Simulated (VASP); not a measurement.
# AlIr (Pm-3m) in VASP: a series of runs

The runs below take AlIr through single point, with PBEsol.

All numbers are computed with VASP 6.6.1; they aren't measurements. Logs are shortened: lines on timing, memory, paths and dates and some standing lists are left out, and cuts for length are marked.

### Step 1. The crystal as given

The structure is cubic, space group Pm-3m (No. 221). Conventional cell: a = 2.912 Å, b = 2.912 Å, c = 2.912 Å, α = 90.00°, β = 90.00°, γ = 90.00°. Al (site symmetry m-3m) has 8 Ir at 2.52 Å as nearest neighbours. Ir (site symmetry m-3m) is surrounded by 8 Al at 2.52 Å.

The cell comes from a database or a generator and needn't be the stable form of this composition.

### Step 2. Single point, PBEsol

INCAR reads:

```
ALGO     = Normal         # electronic algorithm
EDIFF    = 1E-6           # SCF threshold, eV
ENCUT    = 520            # plane-wave cutoff, eV
GGA      = PS             # functional
ISIF     = 2              # what is computed and relaxed
ISMEAR   = -1             # smearing method
LASPH    = True           # aspherical terms in the spheres
LCHARG   = False          # write CHGCAR
LREAL    = False          # projectors in reciprocal space
LWAVE    = False          # write WAVECAR
NBANDS   = 13             # bands
NELM     = 60             # most SCF steps
PREC     = Accurate       # precision mode
SIGMA    = 0.1            # smearing width, eV
```

KPOINTS reads:

```
k-points
0
Gamma
  10 10 10
```

POSCAR reads:

```
AlIr
1.0
    2.9124707325      0.0000000000      0.0000000000
    0.0000000000      2.9124707325      0.0000000000
    0.0000000000      0.0000000000      2.9124707325
Al Ir
1 1
Direct
    0.0000000000      0.0000000000      0.0000000000
    0.5000000000      0.5000000000      0.5000000000
```

Potentials or basis: VASP PAW PBE potentials, release 64 (Al, Ir).

On the command line:

```bash
cat potpaw_PBE.64/Al/POTCAR potpaw_PBE.64/Ir/POTCAR > POTCAR
mpirun -np 1 vasp_std > vasp.out
```

OUTCAR:

```text
EDIFF = 1E-6
   ENCUT = 520
   GGA = PS
   ISIF = 2
   ISMEAR = -1
   LASPH = True
   LREAL = False
   NELM = 60
   PREC = Accurate

 ion  position               nearest neighbor table
   1  0.000  0.000  0.000-   2 2.52   2 2.52   2 2.52   2 2.52   2 2.52   2 2.52   2 2.52   2 2.52

   2  0.500  0.500  0.500-   1 2.52   1 2.52   1 2.52   1 2.52   1 2.52   1 2.52   1 2.52   1 2.52

  LATTYP: Found a simple cubic cell.
 ALAT       =     2.9124707325

  Lattice vectors:

 A1 = (   2.9124707325,   0.0000000000,   0.0000000000)
 A2 = (   0.0000000000,   2.9124707325,   0.0000000000)
 A3 = (   0.0000000000,   0.0000000000,   2.9124707325)

Analysis of symmetry for initial positions (statically):
=====================================================================
 Subroutine PRICEL returns:
 Original cell was already a primitive cell.

 Routine SETGRP: Setting up the symmetry group for a
 simple cubic supercell.

 Subroutine GETGRP returns: Found 48 space group operations
 (whereof 48 operations were pure point group operations)
 out of a pool of 48 trial point group operations.

The static configuration has the point symmetry O_h .

Analysis of symmetry for dynamics (positions and initial velocities):
=====================================================================
 Subroutine PRICEL returns:
 Original cell was already a primitive cell.

 Routine SETGRP: Setting up the symmetry group for a
 simple cubic supercell.

 Subroutine GETGRP returns: Found 48 space group operations
 (whereof 48 operations were pure point group operations)
 out of a pool of 48 trial point group operations.

The dynamic configuration has the point symmetry O_h .

 Subroutine INISYM returns: Found 48 space group operations
 (whereof 48 operations are pure point group operations),
 and found     1 'primitive' translations

----------------------------------------------------------------------------------------

                                     Primitive cell

  volume of cell :      24.7050

  direct lattice vectors                    reciprocal lattice vectors
     2.912470733  0.000000000  0.000000000     0.343351090  0.000000000  0.000000000
     0.000000000  2.912470733  0.000000000     0.000000000  0.343351090  0.000000000
     0.000000000  0.000000000  2.912470733     0.000000000  0.000000000  0.343351090

  length of vectors
     2.912470733  2.912470733  2.912470733     0.343351090  0.343351090  0.343351090

  position of ions in fractional coordinates (direct lattice)
     0.000000000  0.000000000  0.000000000
     0.500000000  0.500000000  0.500000000

  ion indices of the primitive-cell ions
   primitive index   ion index
                 1           1
                 2           2

----------------------------------------------------------------------------------------

 KPOINTS: k-points

Automatic generation of k-mesh.
 Grid dimensions read from file:
 generate k-points for:   10   10   10

 Generating k-lattice:

  Cartesian coordinates                     Fractional coordinates (reciprocal lattice)
     0.034335109  0.000000000  0.000000000     0.100000000  0.000000000  0.000000000
     0.000000000  0.034335109  0.000000000     0.000000000  0.100000000  0.000000000
     0.000000000  0.000000000  0.034335109     0.000000000  0.000000000  0.100000000

  Length of vectors
     0.034335109  0.034335109  0.034335109

  Shift w.r.t. Gamma in fractional coordinates (k-lattice)
     0.000000000  0.000000000  0.000000000

 Subroutine IBZKPT returns following result:
 ===========================================

 Found     56 irreducible k-points:

 Following reciprocal coordinates:
            Coordinates               Weight
  0.000000  0.000000  0.000000      1.000000
  0.100000  0.000000  0.000000      6.000000
  0.200000  0.000000  0.000000      6.000000
  0.300000  0.000000  0.000000      6.000000
  0.400000  0.000000  0.000000      6.000000
  0.500000  0.000000  0.000000      3.000000
[... 16 lines left out ...]
  0.200000  0.100000  0.100000     24.000000
  0.300000  0.100000  0.100000     24.000000
 [... further k-points ...]
   k-points           NKPTS =     56   k-points in BZ     NKDIM =     56   number of bands    NBANDS=     13
   number of dos      NEDOS =    301   number of ions     NIONS =      2
   total plane-waves  NPLWV =  13824
   dimension x,y,z NGX =    24 NGY =   24 NGZ =   24
   dimension x,y,z NGXF=    48 NGYF=   48 NGZF=   48
   ions per type =               1   1
   NGX,Y,Z   is equivalent  to a cutoff of  13.70, 13.70, 13.70 a.u.
   NGXF,Y,Z  is equivalent  to a cutoff of  27.40, 27.40, 27.40 a.u.
 SYSTEM =  unknown system
   PREC   = accura    normal or accurate (medium, high low for compatibility)
   ISTART =      0    job   : 0-new  1-cont  2-samecut
   ICHARG =      2    charge: 1-file 2-atom 10-const
   ISPIN  =      1    spin polarized calculation?
   LNONCOLLINEAR =      F non collinear calculations
   LSORBIT =      F    spin-orbit coupling
   LASPH  =      T    aspherical Exc in radial PAW
   ENCUT  =  520.0 eV  38.22 Ry    6.18 a.u.   5.42  5.42  5.42*2*pi/ulx,y,z
   NELM   =     60;   NELMIN=  2; NELMDL= -5     # of ELM steps
   EDIFF  = 0.1E-05   stopping-criterion for ELM
   LREAL  =      F    real-space projection
   EDIFFG = 0.1E-04   stopping-criterion for IOM
   NSW    =      0    number of steps for IOM
   IBRION =     -1    ionic relax: 0-MD 1-quasi-New 2-CG
   NFREE  =      0    steps in history (QN), initial steepest desc. (CG)
   ISIF   =      2    stress and relaxation
   ISYM   =      2    0-nonsym 1-usesym 2-fastsym
   POTIM  = 0.5000    time-step for ionic-motion
   TEBEG  =    0.0;   TEEND  =   0.0 temperature during run
   PSTRESS=    0.0 pullay stress
   NELECT =      12.0000    total number of electrons
   NUPDOWN=      -1.0000    fix difference up-down
   EMIN   =  10.00;   EMAX   =-10.00  energy-range for DOS
   EFERMI =   0.00;   METHOD = LEGACY
   ISMEAR =    -1;   SIGMA  =   0.10  broadening in eV -4-tet -1-fermi 0-gaus
   EFERMI_NEDOS =   21; number of points for ismear=-14 and -15
   IALGO  =     38    algorithm
   IMIX   =      4    mixing-type and parameters
     AMIX     =   0.40;   BMIX     =  1.00
     AMIX_MAG =   1.60;   BMIX_MAG =  1.00
  volume/ion in A,a.u.               =      12.35        83.36
  Fermi-wavevector in a.u.,A,eV,Ry     =   1.286887  2.431863 22.532304  1.656078
  Thomas-Fermi vector in A             =   2.418934
   LORBIT       =      0    0 simple, 1 ext, 2 COOP (PROOUT), +10 PAW based schemes
   GGA     = PS    functional components
   LHFCALC =     F    Hartree Fock is set to
   AEXX    =    0.0000 exact exchange contribution
   IVDW    =     0    specifies the selected vdW correction
   LEPSILON=     F    determine dielectric tensor
   LRPA    =     F    only Hartree local field effects (RPA)
 non-spin polarized calculation
  energy-cutoff  :      520.00
  volume of cell :       24.70
 maximum number of plane-waves:       691
 NGX is ok and might be reduce to    24
   NGX = 11   NGY = 11   NGZ = 11

 number of electron      12.0000000 magnetization

 Free energy of the ion-electron system (eV)
  ---------------------------------------------------
  ext. energy  EPLUGINS =         0.00000000
  ---------------------------------------------------
  free energy    TOTEN  =       -15.65986049 eV

  energy without entropy =      -15.64110654  energy(sigma->0) =      -15.65048351

 E-fermi :  12.1670     XC(G=0): -13.1575

 val. band max:       12.0872450576   @ k =   0.5000   0.4000   0.0000
 cond. band min:      12.1912356243   @ k =   0.5000   0.4000   0.1000
 fundamental gap:      0.1039905667
 Fermi energy:        12.1669681952

 k-point     1 :       0.0000    0.0000    0.0000
  band No.  band energies     occupation
      1      -1.0520      2.00000
      2       5.4788      2.00000
      3       5.4788      2.00000
      4      10.1138      2.00000
      5      10.1138      2.00000
      6      10.1138      2.00000
      7      16.5273      0.00000
      8      16.5273      0.00000
      9      16.5273      0.00000
     10      22.2680      0.00000
     11      22.2680      0.00000
     12      24.9478      0.00000
     13      30.8098      0.00000

 k-point     2 :       0.1000    0.0000    0.0000
  band No.  band energies     occupation
      1      -0.8352      2.00000
      2       5.5531      2.00000
      3       5.5759      2.00000
      4       9.8225      2.00000
      5       9.8225      2.00000
      6      10.1441      2.00000
      7      15.5949      0.00000
      8      16.9655      0.00000
      9      16.9655      0.00000
     10      21.6682      0.00000
     11      22.8415      0.00000
     12      25.7478      0.00000
     13      30.3377      0.00000

 k-point     3 :       0.2000    0.0000    0.0000
  band No.  band energies     occupation
      1      -0.2095      2.00000
      2       5.7549      2.00000
      3       5.7567      2.00000
      4       9.1806      2.00000
      5       9.1806      2.00000
      6      10.2246      2.00000
      7      13.9682      0.00000
      8      18.0419      0.00000
      9      18.0419      0.00000
     10      20.3643      0.00000
     11      23.4546      0.00000
     12      28.0877      0.00000
     13      28.8940      0.00000

 k-point     4 :       0.3000    0.0000    0.0000
  band No.  band energies     occupation
      1       0.7518      2.00000
      2       5.6684      2.00000
      3       6.0297      2.00000
      4       8.5365      2.00000
      5       8.5365      2.00000
      6      10.3266      2.00000
      7      12.7974      0.00365
      8      19.0390      0.00000
      9      19.3888      0.00000
     10      19.3888      0.00000
     11      23.8437      0.00000
     12      27.1273      0.00000
     13      27.1273      0.00000

 k-point     5 :       0.4000    0.0000    0.0000
  band No.  band energies     occupation
      1       1.9030      2.00000
      2       5.0120      2.00000
      3       6.2714      2.00000
      4       8.0909      2.00000
      5       8.0909      2.00000
      6      10.4112      2.00000
      7      12.4374      0.12540
      8      18.0903      0.00000
      9      20.7203      0.00000
     10      20.7203      0.00000
     11      24.0965      0.00000
     12      25.5182      0.00000
     13      25.5182      0.00000
[... 257 lines left out ...]
 k-point    22 :       0.1000    0.1000    0.1000
  band No.  band energies     occupation
      1      -0.4072      2.00000
      2       5.7448      2.00000
      3       5.7448      2.00000
      4       9.4042      2.00000
      5       9.6128      2.00000
      6       9.6128      2.00000
      7      16.3599      0.00000
      8      16.3599      0.00000
      9      16.4835      0.00000
     10      22.6008      0.00000
     11      22.6008      0.00000
     12      26.8964      0.00000
     13      29.5931      0.00000

 k-point    23 :       0.2000    0.1000    0.1000
  band No.  band energies     occupation
      1       0.2058      2.00000
      2       5.9418      2.00000
      3       5.9499      2.00000
      4       8.8184      2.00000
      5       8.9190      2.00000
      6       9.6689      2.00000
      7      14.6977      0.00000
      8      17.3317      0.00000
      9      17.3479      0.00000
     10      21.5120      0.00000
     11      24.0368      0.00000
     12      27.4197      0.00000
     13      28.5098      0.00000

 k-point    24 :       0.3000    0.1000    0.1000
  band No.  band energies     occupation
      1       1.1453      2.00000
      2       5.7904      2.00000
      3       6.2178      2.00000
      4       8.2108      2.00000
      5       8.4533      2.00000
      6       9.7841      2.00000
      7      13.3237      0.00002
      8      18.2765      0.00000
      9      18.4027      0.00000
     10      20.6693      0.00000
     11      24.8366      0.00000
     12      25.7583      0.00000
     13      27.3514      0.00000

 [... further k-points ...]
[... 5 lines left out ...]
  --------------------------------------------------------------------------------------
  -------------------------------------------------------------------------------------
  Total        3.7119489      3.7119489      3.7119489      0.0000000      0.0000000     -0.0000000
  in kB      240.7286981    240.7286981    240.7286981      0.0000000      0.0000000     -0.0000000
  external PRESSURE =     240.7286981 kB  Pullay stress =       0.0000000 kB

 VOLUME and BASIS-vectors are now :
 -----------------------------------------------------------------------------
  energy-cutoff  :      520.00
  volume of cell :       24.70
      direct lattice vectors                 reciprocal lattice vectors
     2.912470733  0.000000000  0.000000000     0.343351090  0.000000000  0.000000000
     0.000000000  2.912470733  0.000000000     0.000000000  0.343351090  0.000000000
     0.000000000  0.000000000  2.912470733     0.000000000  0.000000000  0.343351090

 POSITION                                       TOTAL-FORCE (eV/Angst)
 -----------------------------------------------------------------------------------
      0.00000      0.00000      0.00000         0.000000      0.000000      0.000000
      1.45624      1.45624      1.45624         0.000000      0.000000      0.000000
 -----------------------------------------------------------------------------------
    total drift:                                0.000000     -0.000000     -0.000000

  FREE ENERGIE OF THE ION-ELECTRON SYSTEM (eV)
  ---------------------------------------------------
  free  energy   TOTEN  =       -15.6598604862 eV

  energy  without entropy=      -15.6411065352  energy(sigma->0) =      -15.65048351
```

Run time: 15 s. Hardware: 1 thread of Intel Xeon 8259CL, shared host; peak memory 0.15 GiB.

What came out:

```yaml
Free_energy: -15.6599 eV
Pressure: 24.1 GPa
Band_gap_on_the_k_mesh: none (metal or under the smearing width)
```

Levels at points of the mesh, in eV from the Fermi level:
| k point | band 3 | band 4 | band 5 | band 6 | band 7 | band 8 | band 9 | band 10 |
| --- | --- | --- | --- | --- | --- | --- | --- | --- |
| (0.00, 0.00, 0.00) | -6.69 | -2.05 | -2.05 | -2.05 | 4.36 | 4.36 | 4.36 | 10.10 |
| (0.50, 0.00, 0.00) | -5.80 | -4.23 | -4.23 | -1.72 | 0.28 | 5.58 | 9.27 | 9.27 |
| (0.50, 0.50, 0.00) | -3.76 | -3.76 | -3.66 | -3.66 | -0.29 | 2.46 | 5.85 | 9.47 |
| (0.50, 0.50, 0.50) | -7.60 | -0.17 | -0.17 | 1.29 | 1.84 | 1.84 | 1.84 | 7.24 |

Caveat: so large a pressure means that the cell lies far from this level's equilibrium, or that cutoff or potentials fall short; the potentials were made for another functional, which shifts forces and pressure. The run has no spin-orbit coupling, so splittings on Ir are missing.

### Step 3. Single point, PBEsol

This run uses another cell than the first one, of 12.89 Å³/atom, 1.043 times its volume.

INCAR reads:

```
PREC     = Accurate       # precision mode
ENCUT    = 520            # plane-wave cutoff, eV
EDIFF    = 1E-6           # SCF threshold, eV
ISMEAR   = -1             # smearing method
SIGMA    = 0.1            # smearing width, eV
LREAL    = False          # projectors in reciprocal space
LASPH    = True           # aspherical terms in the spheres
NELM     = 100            # most SCF steps
ALGO     = Normal         # electronic algorithm
ISIF     = 2              # what is computed and relaxed
LWAVE    = False          # write WAVECAR
LCHARG   = False          # write CHGCAR
GGA      = PS             # functional
NBANDS   = 13             # bands
```

KPOINTS reads:

```
Automatic mesh
0
Gamma
  10 10 10
```

POSCAR reads:

```
AlIr
1.0
    2.9540830793      0.0000000000      0.0000000000
    0.0000000000      2.9540830793      0.0000000000
    0.0000000000      0.0000000000      2.9540830793
Al Ir
1 1
Direct
    0.0000000000      0.0000000000      0.0000000000
    0.5000000000      0.5000000000      0.5000000000
```

Potentials or basis: VASP PAW PBE potentials, release 64 (Al, Ir).

On the command line:

```bash
cat potpaw_PBE.64/Al/POTCAR potpaw_PBE.64/Ir/POTCAR > POTCAR
mpirun -np 1 vasp_std > vasp.out
```

It took 17 s on 1 thread of Intel Xeon 8259CL, shared host; peak memory 0.15 GiB.

It converged, with:

| Item | Value |
| --- | --- |
| Free energy | -15.7738 eV |
| Pressure | 10.4 GPa |
| Band gap on the k mesh | none (metal or under the smearing width) |

Levels at points of the mesh, in eV from the Fermi level:
```tsv
k point	band 3	band 4	band 5	band 6	band 7	band 8	band 9	band 10
(0.00, 0.00, 0.00)	-6.26	-1.92	-1.92	-1.92	4.30	4.30	4.30	9.98
(0.50, 0.00, 0.00)	-5.43	-3.98	-3.98	-1.62	0.25	5.76	9.19	9.19
(0.50, 0.50, 0.00)	-3.52	-3.52	-3.47	-3.47	-0.28	2.32	5.47	9.26
(0.50, 0.50, 0.50)	-7.18	-0.16	-0.16	1.16	1.90	1.90	1.90	6.82
```

Caveat: the PAW data sets were made with another functional, which shifts forces and pressure a little. Spin-orbit coupling is left out, which matters for the levels of Ir.

### Step 4. Single point, PBEsol

This run uses another cell than the first one, of 13.43 Å³/atom, 1.087 times its volume.

INCAR reads:

```
SYSTEM = AlIr
ALGO     = Normal         ! electronic algorithm
EDIFF    = 1E-6           ! SCF threshold, eV
ENCUT    = 520            ! plane-wave cutoff, eV
GGA      = PS             ! functional
ISIF     = 2              ! what is computed and relaxed
ISMEAR   = -1             ! smearing method
LASPH    = .True.         ! aspherical terms in the spheres
LCHARG   = .True.         ! write CHGCAR
LELF     = .True.         ! ELF
LREAL    = .False.        ! projectors in reciprocal space
LVHAR    = .True.       
LWAVE    = .False.        ! write WAVECAR
NBANDS   = 13             ! bands
NELM     = 60             ! most SCF steps
PREC     = Accurate       ! precision mode
SIGMA    = 0.1            ! smearing width, eV
```

KPOINTS reads:

```
k-points
0
Gamma
  10 10 10
  0 0 0
```

POSCAR reads:

```
AlIr
1.0
    2.9945550000      0.0000000000      0.0000000000
    0.0000000000      2.9945550000      0.0000000000
    0.0000000000      0.0000000000      2.9945550000
Al Ir
1 1
Direct
    0.0000000000      0.0000000000      0.0000000000
    0.5000000000      0.5000000000      0.5000000000
```

On the command line:

```bash
cat potpaw_PBE.64/Al/POTCAR potpaw_PBE.64/Ir/POTCAR > POTCAR
mpirun -np 1 vasp_std > vasp.out
```

Run time: 20 s. Hardware: 1 thread of Intel Xeon 8259CL, shared host; peak memory 0.15 GiB.

Results (log left out):

| Quantity | Value |
| --- | --- |
| Free energy | -15.8052 eV |
| Pressure | -0.6 GPa |
| Band gap on the k mesh | none (metal or under the smearing width) |

Levels at points of the mesh, in eV from the Fermi level:
```
           k point  band 4  band 5  band 6  band 7  band 8  band 9
(0.00, 0.00, 0.00)   -1.80   -1.80   -1.80    4.24    4.24    4.24
(0.50, 0.00, 0.00)   -3.74   -3.74   -1.52    0.23    5.93    9.11
(0.50, 0.50, 0.00)   -3.29   -3.28   -3.28   -0.27    2.19    5.13
(0.50, 0.50, 0.50)   -0.16   -0.16    1.04    1.96    1.96    1.96
```

Caveat: the PAW data sets were made with another functional, which shifts forces and pressure a little. The run has no spin-orbit coupling, so splittings on Ir are missing.

### Step 5. The runs side by side

| cell | gap on the mesh (eV) | pressure (GPa) |
| --- | --- | --- |
| Pm-3m, 12.35 Å³/atom | none | 24.1 |
| Pm-3m, 12.89 Å³/atom | none | 10.4 |
| Pm-3m, 13.43 Å³/atom | none | -0.6 |

Alike in all rows: task single point; level PBEsol; potentials or basis VASP PAW PBE potentials, release 64 (Al, Ir); no spin polarisation; k mesh 10 × 10 × 10; cutoff (eV) 520; smearing fermi-dirac 0.1 eV.

Every run on the cell as given and a fine mesh finds a metal.

Caveats: the PAW data sets were made with another functional, which shifts forces and pressure a little (some runs); so large a pressure means that the cell lies far from this level's equilibrium, or that cutoff or potentials fall short (some runs); the potentials were made for another functional, which shifts forces and pressure (some runs).

Absolute energies hang on the potentials; compare differences alone.
